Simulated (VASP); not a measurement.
# BaGa2H2 (P-3m1) in VASP: relaxation of shape and atoms at fixed volume with PBEsol

Aim: the relaxation of shape and atoms at fixed volume of BaGa2H2 with PBEsol.

Everything below comes from runs of VASP 6.6.1. Logs are shortened: lines on timing, memory, paths and dates and some standing lists are left out, and cuts for length are marked.

### Step 1. The cell of the first run

Symmetry: P-3m1, No. 164, trigonal system. Conventional cell: a = 4.410 Å, b = 4.410 Å, c = 4.649 Å, α = 90.00°, β = 90.00°, γ = 120.00°. Within 3.4 Å of Ba (site symmetry -3m) lie 6 H at 2.60 Å and 6 Ga at 3.36 Å. Within 2.2 Å of Ga (site symmetry 3m) lie 1 H at 1.67 Å. H (site symmetry 3m) has 1 Ga at 1.67 Å within 2.2 Å.

### Step 2. Relaxation of shape and atoms at fixed volume, PBEsol (15.66 Å³/atom)

File INCAR:

```
PREC     = Accurate       # precision mode
ENCUT    = 600            # plane-wave cutoff, eV
EDIFF    = 1E-7           # SCF threshold, eV
ISMEAR   = 0              # smearing method
SIGMA    = 0.1            # smearing width, eV
LREAL    = F              # projectors in reciprocal space
LASPH    = T              # aspherical terms in the spheres
NELM     = 80             # most SCF steps
ALGO     = Normal         # electronic algorithm
ISIF     = 4              # what is computed and relaxed
LWAVE    = F              # write WAVECAR
LCHARG   = F              # write CHGCAR
GGA      = PS             # functional
IBRION   = 2              # ionic algorithm
NSW      = 50             # ionic steps
EDIFFG   = -0.01          # ionic threshold
```

File KPOINTS:

```
regular mesh
0
Gamma
  12 12 8
```

File POSCAR:

```
BaGa2H2
1.0
    4.4098789793      0.0000000000      0.0000000000
   -2.2049394896      3.8190672237      0.0000000000
    0.0000000000      0.0000000000      4.6489109534
Ba Ga H
1 2 2
Direct
    0.0000000000      0.0000000000      0.0000000000
    0.3333333333      0.6666666667      0.4704609112
    0.6666666667      0.3333333333      0.5295390888
    0.3333333333      0.6666666667      0.1118942850
    0.6666666667      0.3333333333      0.8881057150
```

Potentials or basis: VASP PAW PBE potentials, release 64 (Ba_sv, Ga_d, H).

Run with:

```sh
> cat potpaw_PBE.64/Ba_sv/POTCAR potpaw_PBE.64/Ga_d/POTCAR potpaw_PBE.64/H/POTCAR > POTCAR
> mpirun -np 1 vasp_std > vasp.out
```

OUTCAR:

```text
PREC = Accurate
   ENCUT = 600
   EDIFF = 1E-7
   ISMEAR = 0
   LREAL = F
   LASPH = T
   NELM = 80
   ISIF = 4
   GGA = PS
   IBRION = 2
   NSW = 50
   EDIFFG = -0.01

 ion  position               nearest neighbor table
   1  0.000  0.000  0.000-   4 2.60   5 2.60   4 2.60   5 2.60   5 2.60   4 2.60   2 3.36   3 3.36
                             2 3.36   3 3.36   2 3.36   3 3.36   3 3.54   2 3.54   2 3.54   3 3.54
   2  0.333  0.667  0.470-   4 1.67   3 2.56   3 2.56   3 2.56   1 3.36   1 3.36   1 3.36   1 3.54
                             1 3.54   1 3.54
   3  0.667  0.333  0.530-   5 1.67   2 2.56   2 2.56   2 2.56   1 3.36   1 3.36   1 3.36   1 3.54
                             1 3.54   1 3.54
   4  0.333  0.667  0.112-   2 1.67   1 2.60   1 2.60   1 2.60
   5  0.667  0.333  0.888-   3 1.67   1 2.60   1 2.60   1 2.60

  LATTYP: Found a hexagonal cell.
 ALAT       =     4.4098789793
 C/A-ratio  =     1.0542037492

  Lattice vectors:

 A1 = (   4.4098789793,   0.0000000000,   0.0000000000)
 A2 = (  -2.2049394896,   3.8190672237,   0.0000000000)
 A3 = (   0.0000000000,   0.0000000000,   4.6489109534)

Analysis of symmetry for initial positions (statically):
=====================================================================
 Subroutine PRICEL returns:
 Original cell was already a primitive cell.

 Routine SETGRP: Setting up the symmetry group for a
 hexagonal supercell.

 Subroutine GETGRP returns: Found 12 space group operations
 (whereof 12 operations were pure point group operations)
 out of a pool of 24 trial point group operations.

The static configuration has the point symmetry D_3d.

Analysis of symmetry for dynamics (positions and initial velocities):
=====================================================================
 Subroutine PRICEL returns:
 Original cell was already a primitive cell.

 Routine SETGRP: Setting up the symmetry group for a
 hexagonal supercell.

 Subroutine GETGRP returns: Found 12 space group operations
 (whereof 12 operations were pure point group operations)
 out of a pool of 24 trial point group operations.

The dynamic configuration has the point symmetry D_3d.

 Subroutine INISYM returns: Found 12 space group operations
 (whereof 12 operations are pure point group operations),
 and found     1 'primitive' translations

----------------------------------------------------------------------------------------

                                     Primitive cell

  volume of cell :      78.2952

  direct lattice vectors                    reciprocal lattice vectors
     4.409878979  0.000000000  0.000000000     0.226763593  0.130922021  0.000000000
    -2.204939490  3.819067224  0.000000000     0.000000000  0.261844042  0.000000000
     0.000000000  0.000000000  4.648910953     0.000000000  0.000000000  0.215104142

  length of vectors
     4.409878979  4.409878979  4.648910953     0.261844042  0.261844042  0.215104142

  position of ions in fractional coordinates (direct lattice)
     0.000000000  0.000000000  0.000000000
     0.333333333  0.666666667  0.470460911
     0.666666667  0.333333333  0.529539089
     0.333333333  0.666666667  0.111894285
     0.666666667  0.333333333  0.888105715

  ion indices of the primitive-cell ions
   primitive index   ion index
                 1           1
                 2           2
                 3           3
                 4           4
                 5           5

----------------------------------------------------------------------------------------

 KPOINTS: regular mesh

Automatic generation of k-mesh.
 Grid dimensions read from file:
 generate k-points for:   12   12    8

 Generating k-lattice:

  Cartesian coordinates                     Fractional coordinates (reciprocal lattice)
     0.018896966  0.010910168  0.000000000     0.083333333  0.000000000  0.000000000
     0.000000000  0.021820337  0.000000000     0.000000000  0.083333333  0.000000000
     0.000000000  0.000000000  0.026888018     0.000000000  0.000000000  0.125000000

  Length of vectors
     0.021820337  0.021820337  0.026888018

  Shift w.r.t. Gamma in fractional coordinates (k-lattice)
     0.000000000  0.000000000  0.000000000

 Subroutine IBZKPT returns following result:
 ===========================================

 Found    131 irreducible k-points:

 Following reciprocal coordinates:
            Coordinates               Weight
  0.000000  0.000000  0.000000      1.000000
  0.083333  0.000000  0.000000      6.000000
  0.166667 -0.000000  0.000000      6.000000
  0.250000  0.000000  0.000000      6.000000
  0.333333 -0.000000  0.000000      6.000000
  0.416667  0.000000  0.000000      6.000000
[... 16 lines left out ...]
  0.166667 -0.000000  0.125000      6.000000
  0.000000  0.166667  0.125000      6.000000
 [... further k-points ...]
   k-points           NKPTS =    131   k-points in BZ     NKDIM =    131   number of bands    NBANDS=     23
   number of dos      NEDOS =    301   number of ions     NIONS =      5
   total plane-waves  NPLWV =  51840
   dimension x,y,z NGX =    36 NGY =   36 NGZ =   40
   dimension x,y,z NGXF=    72 NGYF=   72 NGZF=   80
   ions per type =               1   2   2
   NGX,Y,Z   is equivalent  to a cutoff of  13.57, 13.57, 14.30 a.u.
   NGXF,Y,Z  is equivalent  to a cutoff of  27.14, 27.14, 28.61 a.u.
 SYSTEM =  unknown system
   PREC   = accura    normal or accurate (medium, high low for compatibility)
   ISTART =      0    job   : 0-new  1-cont  2-samecut
   ICHARG =      2    charge: 1-file 2-atom 10-const
   ISPIN  =      1    spin polarized calculation?
   LNONCOLLINEAR =      F non collinear calculations
   LSORBIT =      F    spin-orbit coupling
   LASPH  =      T    aspherical Exc in radial PAW
   ENCUT  =  600.0 eV  44.10 Ry    6.64 a.u.   8.81  8.81  9.29*2*pi/ulx,y,z
   NELM   =     80;   NELMIN=  2; NELMDL= -5     # of ELM steps
   EDIFF  = 0.1E-06   stopping-criterion for ELM
   LREAL  =      F    real-space projection
   EDIFFG = -.1E-01   stopping-criterion for IOM
   NSW    =     50    number of steps for IOM
   IBRION =      2    ionic relax: 0-MD 1-quasi-New 2-CG
   NFREE  =      1    steps in history (QN), initial steepest desc. (CG)
   ISIF   =      4    stress and relaxation
   ISYM   =      2    0-nonsym 1-usesym 2-fastsym
   POTIM  = 0.5000    time-step for ionic-motion
   TEBEG  =    0.0;   TEEND  =   0.0 temperature during run
   PSTRESS=    0.0 pullay stress
   NELECT =      38.0000    total number of electrons
   NUPDOWN=      -1.0000    fix difference up-down
   EMIN   =  10.00;   EMAX   =-10.00  energy-range for DOS
   EFERMI =   0.00;   METHOD = LEGACY
   ISMEAR =     0;   SIGMA  =   0.10  broadening in eV -4-tet -1-fermi 0-gaus
   EFERMI_NEDOS =   21; number of points for ismear=-14 and -15
   IALGO  =     38    algorithm
   IMIX   =      4    mixing-type and parameters
     AMIX     =   0.40;   BMIX     =  1.00
     AMIX_MAG =   1.60;   BMIX_MAG =  1.00
  volume/ion in A,a.u.               =      15.66       105.67
  Fermi-wavevector in a.u.,A,eV,Ry     =   1.286543  2.431214 22.520265  1.655193
  Thomas-Fermi vector in A             =   2.418611
   LORBIT       =      0    0 simple, 1 ext, 2 COOP (PROOUT), +10 PAW based schemes
   GGA     = PS    functional components
   LHFCALC =     F    Hartree Fock is set to
   AEXX    =    0.0000 exact exchange contribution
   IVDW    =     0    specifies the selected vdW correction
   LEPSILON=     F    determine dielectric tensor
   LRPA    =     F    only Hartree local field effects (RPA)
 conjugate gradient relaxation of ions
 non-spin polarized calculation
 Gauss-broadening in eV      SIGMA  =   0.10
  energy-cutoff  :      600.00
  volume of cell :       78.30
 maximum number of plane-waves:      2634
   NGX = 17   NGY = 17   NGZ = 19

--------------------------------------- Ionic step        1  -------------------------------------------

 number of electron      38.0000005 magnetization

 Free energy of the ion-electron system (eV)
  ---------------------------------------------------
  ext. energy  EPLUGINS =         0.00000000
  ---------------------------------------------------
  free energy    TOTEN  =       -17.73249253 eV

  energy without entropy =      -17.73096486  energy(sigma->0) =      -17.73172870

------------------------ aborting loop because EDIFF is reached ----------------------------------------

  FORCE on cell =-STRESS in cart. coord.  units (eV):
  Direction    XX          YY          ZZ          XY          YZ          ZX
  --------------------------------------------------------------------------------------
  -------------------------------------------------------------------------------------
  Total        2.0508620      2.0508620      1.9609962      0.0000000      0.0000000     -0.0000000
  in kB       41.9673773     41.9673773     40.1284260      0.0000000      0.0000000     -0.0000000
  external PRESSURE =      41.3543935 kB  Pullay stress =       0.0000000 kB
[... 258 lines left out ...]
  energy  without entropy=      -17.7328747816  energy(sigma->0) =      -17.73362969

--------------------------------------- Ionic step        8  -------------------------------------------

 number of electron      38.0000010 magnetization

 Free energy of the ion-electron system (eV)
  ---------------------------------------------------
  ext. energy  EPLUGINS =         0.00000000
  ---------------------------------------------------
  free energy    TOTEN  =       -17.73460239 eV

  energy without entropy =      -17.73309835  energy(sigma->0) =      -17.73385037

 E-fermi :   4.1000     XC(G=0): -10.4050

 val. band max:        3.9910413667   @ k =   0.4167   0.0000   0.0000
 cond. band min:       4.1113165208   @ k =   0.0833   0.0000   0.3750
 fundamental gap:      0.1202751540
 Fermi energy:         4.0999887386

 k-point     1 :       0.0000    0.0000    0.0000
  band No.  band energies     occupation
      1     -23.3224      2.00000
      2     -10.6450      2.00000
      3     -10.5054      2.00000
      4     -10.5054      2.00000
      5     -10.5023      2.00000
      6     -10.5023      2.00000
[... 613 lines left out ...]
     22       6.7737      0.00000
     23       7.2314      0.00000

 [... further k-points ...]

------------------------ aborting loop because EDIFF is reached ----------------------------------------

  FORCE on cell =-STRESS in cart. coord.  units (eV):
  Direction    XX          YY          ZZ          XY          YZ          ZX
  --------------------------------------------------------------------------------------
  -------------------------------------------------------------------------------------
  Total        1.8525599      1.8525599      1.8620833      0.0000000      0.0000000     -0.0000000
  in kB       37.9094635     37.9094635     38.1043438      0.0000000      0.0000000     -0.0000000
  external PRESSURE =      37.9744236 kB  Pullay stress =       0.0000000 kB
[... 20 lines left out ...]
  FREE ENERGIE OF THE ION-ELECTRON SYSTEM (eV)
  ---------------------------------------------------
  free  energy   TOTEN  =       -17.7346023916 eV

  energy  without entropy=      -17.7330983529  energy(sigma->0) =      -17.73385037

 reached required accuracy - stopping structural energy minimisation
```

It took 8.8 min on 1 thread of Intel Xeon 6975P-C (Granite Rapids), shared host; peak memory 0.45 GiB.

Results:

| Item | Value |
| --- | --- |
| Free energy | -17.7346 eV |
| Energy gained by relaxing | 0.4 meV/atom |
| Ionic steps | 8 |
| Pressure after relaxing | 3.8 GPa |
| Band gap on the k mesh | zero (bands 19 and 20 overlap by 0.78 eV) |

Forces on the atoms (eV/Å):
```
Ba   0.000  0.000  0.000
Ga   0.000  0.000  0.002
Ga   0.000  0.000 -0.002
H    0.000  0.000 -0.002
H    0.000  0.000  0.002
```

The path:
| step | energy change (eV) | largest force (eV/Å) | pressure (GPa) | volume (Å³) |
| --- | --- | --- | --- | --- |
| 1 | 0.0000 | 0.0753 | 4.14 | 78.30 |
| 2 | -0.0007 | 0.0385 | 4.06 | 78.30 |
| 3 | -0.0009 | 0.0335 | 3.98 | 78.30 |
| 4 | -0.0015 | 0.0310 | 3.93 | 78.30 |
| 5 | -0.0017 | 0.0275 | 3.85 | 78.30 |
| 6 | -0.0017 | 0.0276 | 3.86 | 78.30 |
| 7 | -0.0019 | 0.0199 | 3.84 | 78.30 |
| 8 | -0.0021 | 0.0020 | 3.80 | 78.30 |

Final structure:
```cif
data_structure
_symmetry_space_group_name_H-M 'P 1'
_symmetry_Int_Tables_number 1
_cell_length_a 4.4268
_cell_length_b 4.4268
_cell_length_c 4.6134
_cell_angle_alpha 90.000
_cell_angle_beta 90.000
_cell_angle_gamma 120.000
_cell_volume 78.30
loop_
_atom_site_label
_atom_site_type_symbol
_atom_site_fract_x
_atom_site_fract_y
_atom_site_fract_z
_atom_site_occupancy
Ba1 Ba 0.00000 0.00000 0.00000 1
Ga1 Ga 0.33333 0.66667 0.47055 1
Ga2 Ga 0.66667 0.33333 0.52945 1
H1 H 0.33333 0.66667 0.10685 1
H2 H 0.66667 0.33333 0.89315 1
```

Caveat: the PAW data sets were made with another functional, which shifts forces and pressure a little; spin-orbit coupling is left out, which moves the levels of the heavy elements.

The gap in the log of VASP goes by the Fermi energy; the results here count the filled bands.